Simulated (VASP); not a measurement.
# MnZn (Pm-3m) in VASP: a series of runs

Runs on MnZn. Level: PBEsol. Tasks: single point, relaxation of cell and atoms.

Everything below comes from runs of VASP 6.6.1. Logs are shortened: lines on timing, memory, paths and dates and some standing lists are left out, and cuts for length are marked.

## Step 1: Starting point

It takes space group Pm-3m (No. 221, cubic). Conventional cell: a = 2.938 Å, b = 2.938 Å, c = 2.938 Å, α = 90.00°, β = 90.00°, γ = 90.00°. Around Mn (site symmetry m-3m) lie 8 Zn at 2.54 Å. Around Zn (site symmetry m-3m) lie 8 Mn at 2.54 Å.

## Step 2: Single point, PBEsol, collinear spin, typed start

INCAR

```
PREC = Accurate ; ENCUT = 520
EDIFF = 1E-6 ; ISMEAR = 0
SIGMA = 0.05 ; LREAL = F
LASPH = T ; NELM = 150
ALGO = Normal ; ISIF = 2
LWAVE = F ; LCHARG = F
ISPIN = 2 ; MAGMOM = 4 0
LORBIT = 11 ; LMAXMIX = 4
GGA = PS ; NBANDS = 24
```

KPOINTS

```
regular mesh
0
Gamma
  6 6 6
```

POSCAR

```
MnZn
1.0
    2.9378095287      0.0000000000      0.0000000000
    0.0000000000      2.9378095287      0.0000000000
    0.0000000000      0.0000000000      2.9378095287
Mn Zn
1 1
Direct
    0.0000000000      0.0000000000      0.0000000000
    0.5000000000      0.5000000000      0.5000000000
```

Potentials or basis: VASP PAW PBE potentials, release 64 (Mn_pv, Zn).

Started as:

```console
> cat potpaw_PBE.64/Mn_pv/POTCAR potpaw_PBE.64/Zn/POTCAR > POTCAR
> mpirun -np 1 vasp_std > vasp.out
```

OUTCAR:

```text
PREC = Accurate
   ENCUT = 520
   EDIFF = 1E-6
   ISMEAR = 0
   LREAL = F
   LASPH = T
   NELM = 150
   ISIF = 2
   ISPIN = 2
   LORBIT = 11
   GGA = PS

 ion  position               nearest neighbor table
   1  0.000  0.000  0.000-   2 2.54   2 2.54   2 2.54   2 2.54   2 2.54   2 2.54   2 2.54   2 2.54

   2  0.500  0.500  0.500-   1 2.54   1 2.54   1 2.54   1 2.54   1 2.54   1 2.54   1 2.54   1 2.54

  LATTYP: Found a simple cubic cell.
 ALAT       =     2.9378095287

  Lattice vectors:

 A1 = (   2.9378095287,   0.0000000000,   0.0000000000)
 A2 = (   0.0000000000,   2.9378095287,   0.0000000000)
 A3 = (   0.0000000000,   0.0000000000,   2.9378095287)

Analysis of symmetry for initial positions (statically):
=====================================================================
 Subroutine PRICEL returns:
 Original cell was already a primitive cell.

 Routine SETGRP: Setting up the symmetry group for a
 simple cubic supercell.

 Subroutine GETGRP returns: Found 48 space group operations
 (whereof 48 operations were pure point group operations)
 out of a pool of 48 trial point group operations.

The static configuration has the point symmetry O_h .

Analysis of symmetry for dynamics (positions and initial velocities):
=====================================================================
 Subroutine PRICEL returns:
 Original cell was already a primitive cell.

 Routine SETGRP: Setting up the symmetry group for a
 simple cubic supercell.

 Subroutine GETGRP returns: Found 48 space group operations
 (whereof 48 operations were pure point group operations)
 out of a pool of 48 trial point group operations.

The dynamic configuration has the point symmetry O_h .

Analysis of structural, dynamic, and magnetic symmetry:
=====================================================================
 Subroutine PRICEL returns:
 Original cell was already a primitive cell.

 Routine SETGRP: Setting up the symmetry group for a
 simple cubic supercell.

 Subroutine GETGRP returns: Found 48 space group operations
 (whereof 48 operations were pure point group operations)
 out of a pool of 48 trial point group operations.

The overall configuration has the point symmetry O_h .

 Subroutine INISYM returns: Found 48 space group operations
 (whereof 48 operations are pure point group operations),
 and found     1 'primitive' translations

----------------------------------------------------------------------------------------

                                     Primitive cell

  volume of cell :      25.3554

  direct lattice vectors                    reciprocal lattice vectors
     2.937809529  0.000000000  0.000000000     0.340389665  0.000000000  0.000000000
     0.000000000  2.937809529  0.000000000     0.000000000  0.340389665  0.000000000
     0.000000000  0.000000000  2.937809529     0.000000000  0.000000000  0.340389665

  length of vectors
     2.937809529  2.937809529  2.937809529     0.340389665  0.340389665  0.340389665

  position of ions in fractional coordinates (direct lattice)
     0.000000000  0.000000000  0.000000000
     0.500000000  0.500000000  0.500000000

  ion indices of the primitive-cell ions
   primitive index   ion index
                 1           1
                 2           2

----------------------------------------------------------------------------------------

 KPOINTS: regular mesh

Automatic generation of k-mesh.
 Grid dimensions read from file:
 generate k-points for:    6    6    6

 Generating k-lattice:

  Cartesian coordinates                     Fractional coordinates (reciprocal lattice)
     0.056731611  0.000000000  0.000000000     0.166666667  0.000000000  0.000000000
     0.000000000  0.056731611  0.000000000     0.000000000  0.166666667  0.000000000
     0.000000000  0.000000000  0.056731611     0.000000000  0.000000000  0.166666667

  Length of vectors
     0.056731611  0.056731611  0.056731611

  Shift w.r.t. Gamma in fractional coordinates (k-lattice)
     0.000000000  0.000000000  0.000000000

 Subroutine IBZKPT returns following result:
 ===========================================

 Found     20 irreducible k-points:

 Following reciprocal coordinates:
            Coordinates               Weight
  0.000000  0.000000  0.000000      1.000000
  0.166667  0.000000  0.000000      6.000000
  0.333333  0.000000  0.000000      6.000000
  0.500000  0.000000  0.000000      3.000000
  0.166667  0.166667  0.000000     12.000000
  0.333333  0.166667  0.000000     24.000000
[... 12 lines left out ...]
  0.500000  0.500000  0.333333      6.000000
  0.500000  0.500000  0.500000      1.000000
   k-points           NKPTS =     20   k-points in BZ     NKDIM =     20   number of bands    NBANDS=     24
   number of dos      NEDOS =    301   number of ions     NIONS =      2
   total plane-waves  NPLWV =  13824
   dimension x,y,z NGX =    24 NGY =   24 NGZ =   24
   dimension x,y,z NGXF=    48 NGYF=   48 NGZF=   48
[... 24 lines left out ...]
   NELECT =      25.0000    total number of electrons
   NUPDOWN=      -1.0000    fix difference up-down
   EMIN   =  10.00;   EMAX   =-10.00  energy-range for DOS
   EFERMI =   0.00;   METHOD = LEGACY
   ISMEAR =     0;   SIGMA  =   0.05  broadening in eV -4-tet -1-fermi 0-gaus
   EFERMI_NEDOS =   21; number of points for ismear=-14 and -15
   IALGO  =     38    algorithm
   IMIX   =      4    mixing-type and parameters
     AMIX     =   0.40;   BMIX     =  1.00
     AMIX_MAG =   1.60;   BMIX_MAG =  1.00
  volume/ion in A,a.u.               =      12.68        85.55
  Fermi-wavevector in a.u.,A,eV,Ry     =   1.629413  3.079144 36.123291  2.654987
  Thomas-Fermi vector in A             =   2.721883
   LORBIT       =     11    0 simple, 1 ext, 2 COOP (PROOUT), +10 PAW based schemes
   GGA     = PS    functional components
   LHFCALC =     F    Hartree Fock is set to
   AEXX    =    0.0000 exact exchange contribution
   IVDW    =     0    specifies the selected vdW correction
   LEPSILON=     F    determine dielectric tensor
   LRPA    =     F    only Hartree local field effects (RPA)
 spin polarized calculation
 Gauss-broadening in eV      SIGMA  =   0.05
  energy-cutoff  :      520.00
  volume of cell :       25.36
 maximum number of plane-waves:       696
 NGX is ok and might be reduce to    24
   NGX = 11   NGY = 11   NGZ = 11

 number of electron      24.9999984 magnetization       2.7947429

 Free energy of the ion-electron system (eV)
  ---------------------------------------------------
  ext. energy  EPLUGINS =         0.00000000
  ---------------------------------------------------
  free energy    TOTEN  =       -11.06360375 eV

  energy without entropy =      -11.06262009  energy(sigma->0) =      -11.06311192

 E-fermi :   6.1124     XC(G=0): -12.9040

 val. band max:        6.1002673478   @ k =   0.5000   0.3333   0.0000
 cond. band min:       6.2489851099   @ k =   0.5000   0.5000   0.1667
 fundamental gap:      0.1487177621
 Fermi energy:         6.1124449507

 spin component 1

 k-point     1 :       0.0000    0.0000    0.0000
  band No.  band energies     occupation
      1     -42.8281      1.00000
      2     -42.8281      1.00000
      3     -42.8281      1.00000
      4      -3.7601      1.00000
      5      -1.5280      1.00000
      6      -1.5280      1.00000
[... 16 lines left out ...]
     23      28.7657      0.00000
     24      33.2153      0.00000
[... 489 lines left out ...]
      1     -42.8856      1.00000
      2     -42.8856      1.00000
      3     -42.8856      1.00000
      4      -1.3527      1.00000
      5      -1.3527      1.00000
      6      -1.3527      1.00000
[... 16 lines left out ...]
     23      40.8452      0.00000
     24      40.8453      0.00000
 Fermi energy:         6.1124449507

 spin component 2

 k-point     1 :       0.0000    0.0000    0.0000
  band No.  band energies     occupation
      1     -39.8962      1.00000
      2     -39.8962      1.00000
      3     -39.8962      1.00000
      4      -3.5425      1.00000
      5      -1.4930      1.00000
      6      -1.4930      1.00000
[... 16 lines left out ...]
     23      28.9401      0.00000
     24      33.4671      0.00000
[... 490 lines left out ...]
      2     -39.9622      1.00000
      3     -39.9622      1.00000
      4      -1.2941      1.00000
      5      -1.2941      1.00000
      6      -1.2941      1.00000
[... 16 lines left out ...]
     23      41.4354      0.00000
     24      41.4404      0.00000

------------------------ aborting loop because EDIFF is reached ----------------------------------------

  FORCE on cell =-STRESS in cart. coord.  units (eV):
  Direction    XX          YY          ZZ          XY          YZ          ZX
  --------------------------------------------------------------------------------------
  -------------------------------------------------------------------------------------
  Total        0.0905916      0.0905916      0.0905916      0.0000000      0.0000000      0.0000000
  in kB        5.7243712      5.7243712      5.7243712      0.0000000      0.0000000      0.0000000
  external PRESSURE =       5.7243712 kB  Pullay stress =       0.0000000 kB

 VOLUME and BASIS-vectors are now :
 -----------------------------------------------------------------------------
  energy-cutoff  :      520.00
  volume of cell :       25.36
      direct lattice vectors                 reciprocal lattice vectors
     2.937809529  0.000000000  0.000000000     0.340389665  0.000000000  0.000000000
     0.000000000  2.937809529  0.000000000     0.000000000  0.340389665  0.000000000
     0.000000000  0.000000000  2.937809529     0.000000000  0.000000000  0.340389665

 POSITION                                       TOTAL-FORCE (eV/Angst)
 -----------------------------------------------------------------------------------
      0.00000      0.00000      0.00000         0.000000      0.000000      0.000000
      1.46890      1.46890      1.46890         0.000000      0.000000      0.000000
 -----------------------------------------------------------------------------------
    total drift:                                0.000000      0.000000     -0.000000

  FREE ENERGIE OF THE ION-ELECTRON SYSTEM (eV)
  ---------------------------------------------------
  free  energy   TOTEN  =       -11.0636037456 eV

  energy  without entropy=      -11.0626200894  energy(sigma->0) =      -11.06311192

 total charge

# of ion       s       p       d       tot
------------------------------------------
    1        0.299   6.273   5.102  11.674
    2        0.652   0.614   9.731  10.997
--------------------------------------------------
tot          0.951   6.888  14.832  22.671

 magnetization (x)

# of ion       s       p       d       tot
------------------------------------------
    1        0.008   0.009   2.775   2.792
    2       -0.038  -0.052   0.042  -0.048
--------------------------------------------------
tot         -0.030  -0.043   2.817   2.745
```

It took 17 s on 1 thread of Intel Xeon Platinum 8259CL at 2.50GHz (Skylake/Cascade Lake), shared host; peak memory 0.16 GiB.

What came out:

```yaml
Free_energy: -11.0636 eV
Pressure: 0.6 GPa
Band_gap_on_the_k_mesh: none (metal or under the smearing width)
Net_moment: 2.79 μB per cell
Site_moments: Mn +2.79; Zn -0.05 μB
Valence_electrons_inside_the_program's_atomic_spheres: Mn 11.67; Zn 11.00
```

Levels at points of the mesh, in eV from the Fermi level:
Spin up:
```tsv
k point	band 11	band 12	band 13	band 14	band 15	band 16	band 17	band 18
(0.00, 0.00, 0.00)	-2.45	-1.00	-1.00	-1.00	6.89	6.89	6.89	12.65
(0.50, 0.00, 0.00)	-2.59	-2.01	-2.01	-1.09	0.30	12.69	12.69	13.20
(0.50, 0.50, 0.00)	-1.36	-1.36	-1.34	-1.34	-0.33	3.71	4.55	13.77
(0.50, 0.50, 0.50)	-3.81	-0.29	-0.29	3.84	5.34	5.34	5.34	6.25
```
Spin down:
```csv
k point,band 9,band 10,band 11,band 12,band 13,band 14
"(0.00, 0.00, 0.00)",-6.86,-0.58,-0.58,1.88,1.88,1.88
"(0.50, 0.00, 0.00)",-4.97,-4.72,-0.58,0.53,0.53,1.83
"(0.50, 0.50, 0.00)",-3.37,-1.16,-1.16,-0.34,1.34,1.34
"(0.50, 0.50, 0.50)",-2.20,-2.20,-2.20,2.20,2.20,3.75
```

Caveat: the PAW data sets were made with another functional, which shifts forces and pressure a little.

## Step 3: Single point, PBEsol, collinear spin, typed start

This run uses another cell than the first one, of 12.31 Å³/atom, 0.971 times its volume.

INCAR

```
PREC = Accurate
ENCUT = 520
EDIFF = 1E-7
ISMEAR = 0
SIGMA = 0.05
LREAL = F
LASPH = T
NELM = 150
ALGO = Normal
ISIF = 2
LWAVE = F
LCHARG = F
ISPIN = 2
MAGMOM = 4 0
LORBIT = 11
LMAXMIX = 4
GGA = PS
NBANDS = 24
```

KPOINTS

```
regular mesh
0
Gamma
  8 8 4
```

POSCAR

```
MnZn
1.0
    2.5746923702     -0.0000000028      0.0000000000
   -1.2873461827      2.2297490009      0.0000000000
    0.0000000000      0.0000000000      4.2896554183
Mn Zn
1 1
Direct
    0.6666666667      0.3333333333      0.5000000000
    0.3333333333      0.6666666667      0.0000000000
```

Potentials or basis: VASP PAW PBE potentials, release 64 (Mn_pv, Zn).

Started as:

```console
> cat potpaw_PBE.64/Mn_pv/POTCAR potpaw_PBE.64/Zn/POTCAR > POTCAR
> mpirun -np 1 vasp_std > vasp.out
```

Wall time 36 s (1 thread of Intel Xeon Platinum 8259CL at 2.50GHz (Skylake/Cascade Lake), shared host); peak memory 0.16 GiB.

It converged, with:

* Free energy: -10.9206 eV
* Pressure: 0.5 GPa
* Band gap on the k mesh: none (metal or under the smearing width)
* Net moment: 2.14 μB per cell
* Site moments: Mn +2.10; Zn -0.03 μB
* Valence electrons inside the program's atomic spheres: Mn 11.77; Zn 10.99

Stress tensor (GPa, compression positive):
```
0.40 0.00 0.00
0.00 0.40 0.00
0.00 0.00 0.70
```

Levels at points of the mesh, in eV from the Fermi level:
Spin up:
```csv
k point,band 11,band 12,band 13,band 14,band 15,band 16,band 17,band 18
"(0.00, 0.00, 0.00)",-1.85,-1.32,-1.32,-0.20,-0.20,3.70,19.70,20.28
"(0.50, 0.00, 0.00)",-2.65,-1.20,-0.55,0.90,2.27,6.86,7.20,10.09
"(0.00, 0.00, 0.50)",-2.41,-1.28,-1.28,-0.22,-0.22,10.59,12.26,20.04
"(0.50, 0.00, 0.50)",-1.17,-0.75,-0.73,0.81,0.90,3.25,6.45,13.94
```
Spin down:
| k point | band 8 | band 9 | band 10 | band 11 | band 12 | band 13 | band 14 | band 15 |
| --- | --- | --- | --- | --- | --- | --- | --- | --- |
| (0.00, 0.00, 0.00) | -6.79 | -6.79 | -2.39 | -1.62 | 0.38 | 0.38 | 2.21 | 2.21 |
| (0.50, 0.00, 0.00) | -6.47 | -3.40 | -1.69 | -1.43 | -0.71 | 1.77 | 2.81 | 3.69 |
| (0.00, 0.00, 0.50) | -6.79 | -6.79 | -6.25 | -0.95 | 0.42 | 0.42 | 2.19 | 2.19 |
| (0.50, 0.00, 0.50) | -6.47 | -2.75 | -2.29 | -0.94 | 0.62 | 1.50 | 1.53 | 2.81 |

Caveat: the k mesh is coarse (spacing up to 0.37 Å⁻¹), so the values aren't converged; the PAW data sets were made with another functional, which shifts forces and pressure a little.

## Step 4: Relaxation of cell and atoms, PBEsol, collinear spin, typed start

This run uses another cell than the first one, of 14.47 Å³/atom, 1.141 times its volume.

INCAR

```
ALGO = Normal ; EDIFF = 1E-7
EDIFFG = -0.01 ; ENCUT = 600
GGA = PS ; IBRION = 2
ISIF = 8 ; ISMEAR = 0
ISPIN = 2 ; LASPH = T
LCHARG = F ; LMAXMIX = 4
LORBIT = 11 ; LREAL = F
LWAVE = F ; MAGMOM = 4 0
NELM = 150 ; NSW = 80
PREC = Accurate ; SIGMA = 0.05
```

KPOINTS

```
k-points
0
Gamma
  6 6 6
```

POSCAR

```
MnZn
1.0
    3.0700000000      0.0000000000      0.0000000000
    0.0000000000      3.0700000000      0.0000000000
    0.0000000000      0.0000000000      3.0700000000
Mn Zn
1 1
Direct
    0.0000000000      0.0000000000      0.0000000000
    0.5000000000      0.5000000000      0.5000000000
```

Started as:

```console
> cat potpaw_PBE.64/Mn_pv/POTCAR potpaw_PBE.64/Zn/POTCAR > POTCAR
> mpirun -np 1 vasp_std > vasp.out
```

Wall time 100 s (1 thread of Intel Xeon Platinum 8259CL at 2.50GHz (Skylake/Cascade Lake), shared host); peak memory 0.18 GiB.

It converged, with:

```
Free energy                                           : -11.0662 eV
Relaxed volume                                        : 12.72 Å³/atom
Relaxed cell                                          : a = 2.941 Å, b = 2.941 Å, c = 2.941 Å, α = 90.00°, β = 90.00°, γ = 90.00°
Space group after relaxing (to 0.05 Å)                : Pm-3m (No. 221)
Energy gained by relaxing                             : 63.4 meV/atom
Ionic steps                                           : 4
Pressure after relaxing                               : 0.0 GPa
Band gap on the k mesh                                : none (metal or under the smearing width)
Net moment                                            : 2.80 μB per cell
Site moments                                          : Mn +2.79; Zn -0.05 μB
Valence electrons inside the program's atomic spheres : Mn 11.67; Zn 10.99
```

The path:
| step | energy change (eV) | largest force (eV/Å) | pressure (GPa) | volume (Å³) |
| --- | --- | --- | --- | --- |
| 1 | 0.0000 | 0.0000 | -8.74 | 28.93 |
| 2 | -0.1248 | 0.0000 | -1.85 | 25.75 |
| 3 | -0.1266 | 0.0000 | 0.42 | 25.36 |
| 4 | -0.1267 | 0.0000 | -0.01 | 25.43 |

Final structure:
```cif
data_structure
_symmetry_space_group_name_H-M 'P 1'
_symmetry_Int_Tables_number 1
_cell_length_a 2.9408
_cell_length_b 2.9408
_cell_length_c 2.9408
_cell_angle_alpha 90.000
_cell_angle_beta 90.000
_cell_angle_gamma 90.000
_cell_volume 25.43
loop_
_atom_site_label
_atom_site_type_symbol
_atom_site_fract_x
_atom_site_fract_y
_atom_site_fract_z
_atom_site_occupancy
Mn1 Mn 0.00000 0.00000 0.00000 1
Zn1 Zn 0.50000 0.50000 0.50000 1
```

Levels at points of the mesh, in eV from the Fermi level:
Spin up:
| k point | band 11 | band 12 | band 13 | band 14 | band 15 | band 16 | band 17 | band 18 |
| --- | --- | --- | --- | --- | --- | --- | --- | --- |
| (0.00, 0.00, 0.00) | -2.45 | -1.00 | -1.00 | -1.00 | 6.87 | 6.87 | 6.87 | 12.62 |
| (0.50, 0.00, 0.00) | -2.58 | -2.01 | -2.01 | -1.09 | 0.29 | 12.65 | 12.65 | 13.18 |
| (0.50, 0.50, 0.00) | -1.36 | -1.36 | -1.34 | -1.34 | -0.34 | 3.69 | 4.53 | 13.73 |
| (0.50, 0.50, 0.50) | -3.81 | -0.30 | -0.30 | 3.82 | 5.32 | 5.32 | 5.32 | 6.22 |
Spin down:
| k point | band 9 | band 10 | band 11 | band 12 | band 13 | band 14 |
| --- | --- | --- | --- | --- | --- | --- |
| (0.00, 0.00, 0.00) | -6.86 | -0.58 | -0.58 | 1.87 | 1.87 | 1.87 |
| (0.50, 0.00, 0.00) | -4.96 | -4.72 | -0.58 | 0.53 | 0.53 | 1.82 |
| (0.50, 0.50, 0.00) | -3.37 | -1.16 | -1.16 | -0.34 | 1.33 | 1.33 |
| (0.50, 0.50, 0.50) | -2.20 | -2.20 | -2.20 | 2.19 | 2.19 | 3.73 |

Caveat: the PAW data sets were made with another functional, which shifts forces and pressure a little; the volume moved by -12 % from the deposited cell, more than functionals usually miss.

## Step 5: Summary

| task | cell | k mesh | cutoff (eV) | mesh quality | gap on the mesh (eV) | pressure (GPa) | moment (μB) |
| --- | --- | --- | --- | --- | --- | --- | --- |
| single point | Pm-3m, 12.68 Å³/atom | 6 × 6 × 6 | 520 | not flagged | none | 0.6 | 2.79 |
| single point | P-6m2, 12.31 Å³/atom | 8 × 8 × 4 | 520 | coarse | none | 0.5 | 2.14 |
| relaxation of cell and atoms | relaxed | 6 × 6 × 6 | 600 | not flagged | none | 0.0 | 2.80 |

Alike in all rows: level PBEsol; potentials or basis VASP PAW PBE potentials, release 64 (Mn_pv, Zn); spin collinear, typed start; smearing gaussian 0.05 eV.

Caveats: some runs use coarse meshes; the PAW data sets were made with another functional, which shifts forces and pressure a little; the volume moved by -12 % from the deposited cell, more than functionals usually miss (some runs).

Total energies depend on the potentials used, so only differences within one code and one set of settings carry meaning.
